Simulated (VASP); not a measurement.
# Ba4Rh7 (a cell with a defect) in VASP: notebook

Ba4Rh7 (a cell with a defect) is run at these levels: PBEsol; tasks: single point, relaxation of the atoms.

All numbers are computed with VASP 6.6.1; they aren't measurements. Logs are shortened: lines on timing, memory, paths and dates and some standing lists are left out, and cuts for length are marked.

## 1. The cell of the first run

The cell holds a defect, 11 atoms: a = 11.193 Å, b = 5.597 Å, c = 5.597 Å, α = 60.00°, β = 60.00°, γ = 60.00°.

## 2. Single point, PBEsol

File INCAR:

```
SYSTEM = Ba4Rh7
ALGO = Normal
EDIFF = 1E-6
ENCUT = 400
GGA = PS
GGA_COMPAT = .False.
ISIF = 2
ISMEAR = -1
LASPH = .True.
LCHARG = .True.
LELF = .True.
LREAL = .False.
LVHAR = .True.
LWAVE = .False.
NBANDS = 84
NELM = 120
PREC = Accurate
SIGMA = 0.1
```

File KPOINTS:

```
k-points
0
Gamma
  3 3 3
  0 0 0
```

File POSCAR:

```
Ba4Rh7
1.0
    0.0000000000      7.9148105600      7.9148105600
    3.9574052800      0.0000000000      3.9574052800
    3.9574052800      3.9574052800      0.0000000000
Ba Rh
4 7
Direct
    0.2475108213      0.5138151355      0.5138151355
    0.3717320127      0.7616715101      0.7616715101
    0.7532679873      0.4883284899      0.4883284899
    0.8774891787      0.7361848645      0.7361848645
    0.0625000000      0.1250000000      0.6250000000
    0.0625000000      0.6250000000      0.1250000000
    0.3200211229      0.1412740240      0.1412740240
    0.5625000000      0.1250000000      0.6250000000
    0.5625000000      0.6250000000      0.1250000000
    0.5625000000      0.1250000000      0.1250000000
    0.8049788771      0.1087259760      0.1087259760
```

Potentials or basis: VASP PAW PBE potentials, release 64 (Ba_sv, Rh_pv).

Started as:

```console
cat potpaw_PBE.64/Ba_sv/POTCAR potpaw_PBE.64/Rh_pv/POTCAR > POTCAR
mpirun -np 1 vasp_std > vasp.out
```

OUTCAR:

```text
SYSTEM = Ba4Rh7
   EDIFF = 1E-6
   ENCUT = 400
   GGA = PS
   ISIF = 2
   ISMEAR = -1
   LASPH = .True.
   LREAL = .False.
   NELM = 120
   PREC = Accurate

 ion  position               nearest neighbor table
   1  0.248  0.514  0.514-   5 3.18   6 3.18   7 3.21   8 3.27   9 3.27   7 3.34   7 3.34   6 3.36
                             5 3.36  10 3.36   4 3.39   2 3.40   2 3.44   2 3.44
   2  0.372  0.762  0.762-   7 3.21   7 3.21   8 3.23   9 3.23   5 3.28   6 3.28  10 3.30  10 3.30
                             8 3.37   9 3.37   7 3.38   1 3.40   1 3.44   1 3.44   3 3.49
   3  0.753  0.488  0.488-  11 3.21  11 3.21   8 3.23   9 3.23   5 3.28   6 3.28  10 3.30  10 3.30
                             8 3.37   9 3.37  11 3.38   4 3.40   4 3.44   4 3.44   2 3.49
   4  0.877  0.736  0.736-   6 3.18   5 3.18  11 3.21   9 3.27   8 3.27  11 3.34  11 3.34   6 3.36
                             5 3.36  10 3.36   1 3.39   3 3.40   3 3.44   3 3.44
   5  0.062  0.125  0.625-   6 2.80   6 2.80   7 2.80  11 2.80   1 3.18   4 3.18   3 3.28   2 3.28
                             4 3.36   1 3.36
   6  0.062  0.625  0.125-   5 2.80   5 2.80   7 2.80  11 2.80   4 3.18   1 3.18   3 3.28   2 3.28
                             4 3.36   1 3.36
   7  0.320  0.141  0.141-  10 2.63   6 2.80   5 2.80   8 2.81   9 2.81   2 3.21   2 3.21   1 3.21
                             1 3.34   1 3.34   2 3.38
   8  0.562  0.125  0.625-  10 2.80   9 2.80  10 2.80   9 2.80  11 2.81   7 2.81   3 3.23   2 3.23
                             4 3.27   1 3.27   3 3.37   2 3.37
   9  0.562  0.625  0.125-  10 2.80   8 2.80   8 2.80  10 2.80   7 2.81  11 2.81   3 3.23   2 3.23
                             4 3.27   1 3.27   2 3.37   3 3.37
  10  0.562  0.125  0.125-   7 2.63  11 2.63   9 2.80   8 2.80   8 2.80   9 2.80   3 3.30   2 3.30
                             3 3.30   2 3.30   1 3.36   4 3.36
  11  0.805  0.109  0.109-  10 2.63   6 2.80   5 2.80   8 2.81   9 2.81   3 3.21   3 3.21   4 3.21
                             4 3.34   4 3.34   3 3.38

  LATTYP: Found a trigonal (rhomboedric) cell.
 ALAT       =     9.6936236414
 COS(alpha) =     0.8333333333

  Lattice vectors:

 A1 = (   3.9574052800,  -3.9574052800,  -7.9148105600)
 A2 = (   7.9148105600,  -3.9574052800,  -3.9574052800)
 A3 = (   3.9574052800,  -7.9148105600,  -3.9574052800)

Analysis of symmetry for initial positions (statically):
=====================================================================
 Subroutine PRICEL returns:
 Original cell was already a primitive cell.

 Routine SETGRP: Setting up the symmetry group for a
 trigonal (rhombohedral) supercell.

 Subroutine GETGRP returns: Found  4 space group operations
 (whereof  2 operations were pure point group operations)
 out of a pool of 12 trial point group operations.
[... 134 lines left out ...]
   EFERMI =   0.00;   METHOD = LEGACY
   ISMEAR =    -1;   SIGMA  =   0.10  broadening in eV -4-tet -1-fermi 0-gaus
   EFERMI_NEDOS =   21; number of points for ismear=-14 and -15
   IALGO  =     38    algorithm
   IMIX   =      4    mixing-type and parameters
     AMIX     =   0.40;   BMIX     =  1.00
     AMIX_MAG =   1.60;   BMIX_MAG =  1.00
  volume/ion in A,a.u.               =      22.54       152.09
  Fermi-wavevector in a.u.,A,eV,Ry     =   1.369095  2.587215 25.503054  1.874422
  Thomas-Fermi vector in A             =   2.495001
   LORBIT       =      0    0 simple, 1 ext, 2 COOP (PROOUT), +10 PAW based schemes
   GGA     = PS    functional components
   LHFCALC =     F    Hartree Fock is set to
   AEXX    =    0.0000 exact exchange contribution
   IVDW    =     0    specifies the selected vdW correction
   LEPSILON=     F    determine dielectric tensor
   LRPA    =     F    only Hartree local field effects (RPA)
 non-spin polarized calculation
  energy-cutoff  :      400.00
  volume of cell :      247.91
 maximum number of plane-waves:      4536
 NGX is ok and might be reduce to    80
   NGX = 37   NGY = 19   NGZ = 19

 number of electron     145.0000026 magnetization

 Free energy of the ion-electron system (eV)
  ---------------------------------------------------
  ext. energy  EPLUGINS =         0.00000000
  ---------------------------------------------------
  free energy    TOTEN  =       -64.78326351 eV

  energy without entropy =      -64.24664639  energy(sigma->0) =      -64.51495495

 E-fermi :   5.6151     XC(G=0): -11.3011

 val. band max:        5.6131807695   @ k =  -0.3333   0.3333   0.0000
 cond. band min:       5.6211457226   @ k =   0.3333   0.0000   0.0000
 fundamental gap:      0.0079649531
 Fermi energy:         5.6151270413

 k-point     1 :       0.0000    0.0000    0.0000
  band No.  band energies     occupation
      1     -40.2992      2.00000
      2     -40.0257      2.00000
      3     -39.9736      2.00000
      4     -39.9381      2.00000
      5     -39.9380      2.00000
      6     -39.8751      2.00000
[... 859 lines left out ...]
     83       8.8041      0.00000
     84       9.1422      0.00000

------------------------ aborting loop because EDIFF is reached ----------------------------------------

  FORCE on cell =-STRESS in cart. coord.  units (eV):
  Direction    XX          YY          ZZ          XY          YZ          ZX
  --------------------------------------------------------------------------------------
  -------------------------------------------------------------------------------------
  Total       -6.4013359     -5.9852678     -5.9852678      3.7058089      2.7444550      3.7058087
  in kB      -41.3703908    -38.6814360    -38.6814360     23.9498076     17.7367937     23.9498064
  external PRESSURE =     -39.5777543 kB  Pullay stress =       0.0000000 kB

 VOLUME and BASIS-vectors are now :
 -----------------------------------------------------------------------------
  energy-cutoff  :      400.00
  volume of cell :      247.91
      direct lattice vectors                 reciprocal lattice vectors
     0.000000000  7.914810560  7.914810560    -0.063172706  0.063172706  0.063172706
     3.957405280  0.000000000  3.957405280     0.126345412 -0.126345412  0.126345412
     3.957405280  3.957405280  0.000000000     0.126345412  0.126345412 -0.126345412

 POSITION                                       TOTAL-FORCE (eV/Angst)
 -----------------------------------------------------------------------------------
      4.06675      3.99238      3.99238         0.036684     -0.006180     -0.006180
      6.02849      5.95643      5.95643         0.074631      0.008405      0.008405
      3.86503      7.89449      7.89449        -0.074631     -0.008405     -0.008405
      5.82676      9.85854      9.85854        -0.036684      0.006180      0.006180
      2.96805      2.96805      0.98935        -0.000000     -0.000000     -0.000000
      2.96805      0.98935      2.96805        -0.000000     -0.000000     -0.000000
      1.11816      3.09199      3.09199        -0.041040     -0.036399     -0.036399
      2.96805      6.92546      4.94676        -0.000000     -0.000000     -0.000000
      2.96805      4.94676      6.92546        -0.000000     -0.000000     -0.000000
      0.98935      4.94676      4.94676        -0.000000     -0.000000     -0.000000
      0.86055      6.80153      6.80153         0.041040      0.036399      0.036399
 -----------------------------------------------------------------------------------
    total drift:                               -0.000000     -0.000000     -0.000000

  FREE ENERGIE OF THE ION-ELECTRON SYSTEM (eV)
  ---------------------------------------------------
  free  energy   TOTEN  =       -64.7832635150 eV

  energy  without entropy=      -64.2466463866  energy(sigma->0) =      -64.51495495
```

OSZICAR:

```text
N       E                     dE             d eps       ncg     rms          rms(c)
DAV:   1     0.145208672226E+04    0.14521E+04   -0.73675E+04  1928   0.145E+03
DAV:   2     0.286975933977E+02   -0.14234E+04   -0.13805E+04  1892   0.450E+02
DAV:   3    -0.648764412730E+02   -0.93574E+02   -0.88145E+02  2348   0.102E+02
DAV:   4    -0.694927084994E+02   -0.46163E+01   -0.45641E+01  2416   0.178E+01
DAV:   5    -0.696328029783E+02   -0.14009E+00   -0.13986E+00  2272   0.299E+00    0.245E+01
DAV:   6    -0.673398582062E+02    0.22929E+01   -0.54067E+01  2056   0.264E+01    0.109E+01
DAV:   7    -0.652024230217E+02    0.21374E+01   -0.16110E+01  1976   0.144E+01    0.900E+00
DAV:   8    -0.657824234774E+02   -0.58000E+00   -0.74770E+00  2184   0.120E+01    0.972E+00
DAV:   9    -0.654144882483E+02    0.36794E+00   -0.40622E+00  2172   0.798E+00    0.737E+00
DAV:  10    -0.648231291758E+02    0.59136E+00   -0.25371E+00  2144   0.663E+00    0.206E+00
DAV:  11    -0.648611379685E+02   -0.38009E-01   -0.57657E-01  2048   0.442E+00    0.258E+00
DAV:  12    -0.647857647630E+02    0.75373E-01   -0.22395E-01  2064   0.281E+00    0.662E-01
DAV:  13    -0.647834209192E+02    0.23438E-02   -0.20521E-02  1896   0.813E-01    0.218E-01
DAV:  14    -0.647832944217E+02    0.12650E-03   -0.21243E-03  2048   0.300E-01    0.675E-02
DAV:  15    -0.647832610948E+02    0.33327E-04   -0.20288E-04  1960   0.856E-02    0.261E-02
DAV:  16    -0.647832643166E+02   -0.32218E-05   -0.23985E-05  2096   0.204E-02    0.666E-03
DAV:  17    -0.647832635150E+02    0.80161E-06   -0.15804E-06  1144   0.581E-03
   1 F= -.64783264E+02 E0= -.64514955E+02  d E =-.536617E+00
```

stdout:

```text
POSCAR found type information on POSCAR BaRh
 POSCAR found :  2 types and      11 ions
 scaLAPACK will be used
 -----------------------------------------------------------------------------
|                                                                             |
|                                                                             |
|     You enforced a specific xc type in the INCAR file but a different       |
|     I HOPE YOU KNOW WHAT YOU ARE DOING!                                     |
|                                                                             |
 -----------------------------------------------------------------------------

 LDA part: xc-table for (Slater+PW92), standard interpolation
 POSCAR, INCAR and KPOINTS ok, starting setup
 FFT: planning ... GRIDC
 FFT: planning ... GRID_SOFT
 FFT: planning ... GRID
 WAVECAR not read
 entering main loop
```

Run time: 7.3 min. Hardware: 1 thread of AMD EPYC 7R43 (Zen 3), shared host; peak memory 0.35 GiB.

What came out:

```
Free energy            : -64.7833 eV
Pressure               : -4.0 GPa
Largest force          : 0.076 eV/Å
Band gap on the k mesh : zero (an odd number of electrons rules out a gap without spin polarisation)
```

Forces on the atoms (eV/Å):
```
Ba   0.037 -0.006 -0.006
Ba   0.075  0.008  0.008
Ba  -0.075 -0.008 -0.008
Ba  -0.037  0.006  0.006
Rh   0.000  0.000  0.000
Rh   0.000  0.000  0.000
Rh  -0.041 -0.036 -0.036
Rh   0.000  0.000  0.000
Rh   0.000  0.000  0.000
Rh   0.000  0.000  0.000
Rh   0.041  0.036  0.036
```

Caveat: the k points lie up to 0.44 Å⁻¹ apart, too coarse for converged energies and pressures of a metal; the PAW data sets were made with another functional, which shifts forces and pressure a little; spin-orbit coupling is left out, which moves the levels of the heavy elements.

## 3. Relaxation of the atoms, PBEsol

File INCAR:

```
PREC     = Accurate       # precision mode
ENCUT    = 450            # plane-wave cutoff, eV
EDIFF    = 1E-7           # SCF threshold, eV
ISMEAR   = -1             # smearing method
SIGMA    = 0.1            # smearing width, eV
LREAL    = F              # projectors in reciprocal space
LASPH    = T              # aspherical terms in the spheres
NELM     = 120            # most SCF steps
ALGO     = Normal         # electronic algorithm
ISIF     = 2              # what is computed and relaxed
LWAVE    = F              # write WAVECAR
LCHARG   = F              # write CHGCAR
GGA      = PS             # functional
IBRION   = 2              # ionic algorithm
NSW      = 45             # ionic steps
EDIFFG   = -0.05          # ionic threshold
GGA_COMPAT= F            
NELMIN   = 4            
KPAR     = 4
```

File KPOINTS:

```
Automatic mesh
0
Gamma
  3 3 3
```

File POSCAR:

```
Ba4Rh7
1.0
    0.0000000000      7.9148105600      7.9148105600
    3.9574052800      0.0000000000      3.9574052800
    3.9574052800      3.9574052800      0.0000000000
Ba Rh
4 7
Direct
    0.2500000000      0.5000000000      0.5000000000
    0.3750000000      0.7500000000      0.7500000000
    0.7500000000      0.5000000000      0.5000000000
    0.8750000000      0.7500000000      0.7500000000
    0.0625000000      0.1250000000      0.6250000000
    0.0625000000      0.6250000000      0.1250000000
    0.3125000000      0.1250000000      0.1250000000
    0.5625000000      0.1250000000      0.6250000000
    0.5625000000      0.6250000000      0.1250000000
    0.5625000000      0.1250000000      0.1250000000
    0.8125000000      0.1250000000      0.1250000000
```

Potentials or basis: VASP PAW PBE potentials, release 64 (Ba_sv, Rh_pv).

Started as:

```console
cat potpaw_PBE.64/Ba_sv/POTCAR potpaw_PBE.64/Rh_pv/POTCAR > POTCAR
mpirun -np 4 vasp_std > vasp.out
```

OUTCAR:

```text
PREC = Accurate
   ENCUT = 450
   EDIFF = 1E-7
   ISMEAR = -1
   LREAL = F
   LASPH = T
   NELM = 120
   ISIF = 2
   GGA = PS
   IBRION = 2
   NSW = 45
   EDIFFG = -0.05
   NELMIN = 4

 ion  position               nearest neighbor table
   1  0.250  0.500  0.500-   5 3.28   7 3.28   6 3.28   7 3.28   5 3.28   6 3.28   7 3.28   8 3.28
                             9 3.28  10 3.28   2 3.43   4 3.43   2 3.43   2 3.43
   2  0.375  0.750  0.750-   5 3.28   6 3.28   7 3.28   8 3.28   9 3.28   7 3.28   9 3.28  10 3.28
                             7 3.28   8 3.28  10 3.28   3 3.43   1 3.43   1 3.43   1 3.43
   3  0.750  0.500  0.500-   8 3.28  10 3.28  11 3.28   9 3.28  10 3.28  11 3.28   5 3.28   6 3.28
                             8 3.28   9 3.28  11 3.28   4 3.43   2 3.43   4 3.43   4 3.43
   4  0.875  0.750  0.750-   5 3.28   6 3.28   8 3.28   9 3.28  10 3.28  11 3.28   6 3.28  11 3.28
                             5 3.28  11 3.28   1 3.43   3 3.43   3 3.43   3 3.43
   5  0.062  0.125  0.625-  11 2.80   6 2.80   7 2.80   6 2.80   4 3.28   4 3.28   1 3.28   2 3.28
                             1 3.28   3 3.28
[... 532 lines left out ...]
 fundamental gap:      0.0076141234
 Fermi energy:         5.6146150282

 k-point     1 :       0.0000    0.0000    0.0000
  band No.  band energies     occupation
      1     -40.2992      2.00000
      2     -40.0268      2.00000
      3     -39.9722      2.00000
      4     -39.9410      2.00000
      5     -39.9356      2.00000
      6     -39.8747      2.00000
[... 859 lines left out ...]
     83       8.8013      0.00000
     84       9.1478      0.00000
 [bands above 84 left out]

------------------------ aborting loop because EDIFF is reached ----------------------------------------

  FORCE on cell =-STRESS in cart. coord.  units (eV):
  Direction    XX          YY          ZZ          XY          YZ          ZX
  --------------------------------------------------------------------------------------
  -------------------------------------------------------------------------------------
  Total       -5.8727250     -5.4304457     -5.4304457      3.6779107      2.7531359      3.6779105
  in kB      -37.9540973    -35.0957459    -35.0957459     23.7695078     17.7928966     23.7695063
  external PRESSURE =     -36.0485297 kB  Pullay stress =       0.0000000 kB
[... 26 lines left out ...]
  FREE ENERGIE OF THE ION-ELECTRON SYSTEM (eV)
  ---------------------------------------------------
  free  energy   TOTEN  =       -64.7811290823 eV

  energy  without entropy=      -64.2437595013  energy(sigma->0) =      -64.51244429

 reached required accuracy - stopping structural energy minimisation
```

CONTCAR:

```text
Ba4Rh7
   1.00000000000000
     0.0000000000000000    7.9148105600000003    7.9148105600000003
     3.9574052800000001    0.0000000000000000    3.9574052800000001
     3.9574052800000001    3.9574052800000001    0.0000000000000000
  Ba              Rh
     4     7
Direct
     0.2470677517952001    0.5150080072428217    0.5150080072428217
     0.3712809160277495    0.7634343346493027    0.7634343346493027
     0.7537190839722506    0.4865656653506972    0.4865656653506972
     0.8779322482047999    0.7349919927571783    0.7349919927571783
     0.0625000000000000    0.1250000000000000    0.6250000000000000
     0.0625000000000000    0.6250000000000000    0.1250000000000000
     0.3206396592392735    0.1396235102519899    0.1396235102519899
     0.5625000000000000    0.1250000000000000    0.6250000000000000
     0.5625000000000000    0.6250000000000000    0.1250000000000000
     0.5625000000000000    0.1250000000000000    0.1250000000000000
     0.8043603407607264    0.1103764897480102    0.1103764897480101

  0.00000000E+00  0.00000000E+00  0.00000000E+00
  0.00000000E+00  0.00000000E+00  0.00000000E+00
  0.00000000E+00  0.00000000E+00  0.00000000E+00
  0.00000000E+00  0.00000000E+00  0.00000000E+00
  0.00000000E+00  0.00000000E+00  0.00000000E+00
  0.00000000E+00  0.00000000E+00  0.00000000E+00
  0.00000000E+00  0.00000000E+00  0.00000000E+00
  0.00000000E+00  0.00000000E+00  0.00000000E+00
  0.00000000E+00  0.00000000E+00  0.00000000E+00
  0.00000000E+00  0.00000000E+00  0.00000000E+00
  0.00000000E+00  0.00000000E+00  0.00000000E+00
```

It took 8.4 min on 4 MPI ranks of Intel Xeon Platinum 8259CL at 2.50GHz (Skylake/Cascade Lake), shared host; peak memory 0.45 GiB.

Results:

| Quantity | Value |
| --- | --- |
| Free energy | -64.7811 eV |
| Energy gained by relaxing | 17.1 meV/atom |
| Ionic steps | 8 |
| Pressure after relaxing | -3.6 GPa |
| Largest force after relaxing | 0.046 eV/Å |
| Band gap on the k mesh | zero (an odd number of electrons rules out a gap without spin polarisation) |

Forces in eV/Å, atoms in the order of the input:
```
Ba  -0.006 -0.003 -0.003
Ba   0.019 -0.013 -0.013
Ba  -0.019  0.013  0.013
Ba   0.006  0.003  0.003
Rh   0.000  0.000  0.000
Rh   0.000  0.000  0.000
Rh   0.042 -0.013 -0.013
Rh   0.000  0.000  0.000
Rh   0.000  0.000  0.000
Rh   0.000  0.000  0.000
Rh  -0.042  0.013  0.013
```

The path:
```csv
step,energy change (eV),largest force (eV/Å),pressure (GPa)
1,0.0000,0.7459,-4.14
2,-0.0537,0.5936,-4.07
3,-0.1375,0.2187,-3.71
4,-0.1393,0.2504,-3.63
5,-0.1554,0.2014,-3.61
6,-0.1813,0.1302,-3.52
7,-0.1825,0.1519,-3.48
8,-0.1880,0.0456,-3.60
```

Final structure:
```
Ba Rh
1.0
     0.00000    7.91481    7.91481
     3.95741    0.00000    3.95741
     3.95741    3.95741    0.00000
Ba Rh
4 7
Direct
  0.24707 0.51501 0.51501
  0.37128 0.76343 0.76343
  0.75372 0.48657 0.48657
  0.87793 0.73499 0.73499
  0.06250 0.12500 0.62500
  0.06250 0.62500 0.12500
  0.32064 0.13962 0.13962
  0.56250 0.12500 0.62500
  0.56250 0.62500 0.12500
  0.56250 0.12500 0.12500
  0.80436 0.11038 0.11038
```

Levels at points of the mesh, in eV from the Fermi level:
```tsv
k point	band 69	band 70	band 71	band 72	band 73	band 74	band 75	band 76
(0.00, 0.00, 0.00)	-0.26	-0.22	0.02	0.15	0.57	0.62	0.83	1.32
```

Caveat: the k points lie up to 0.44 Å⁻¹ apart, too coarse for converged energies and pressures of a metal; the PAW data sets were made with another functional, which shifts forces and pressure a little; spin-orbit coupling is left out, which moves the levels of the heavy elements; the relaxation stopped at a loose force limit of 0.05 eV/Å, so its end isn't a converged minimum.
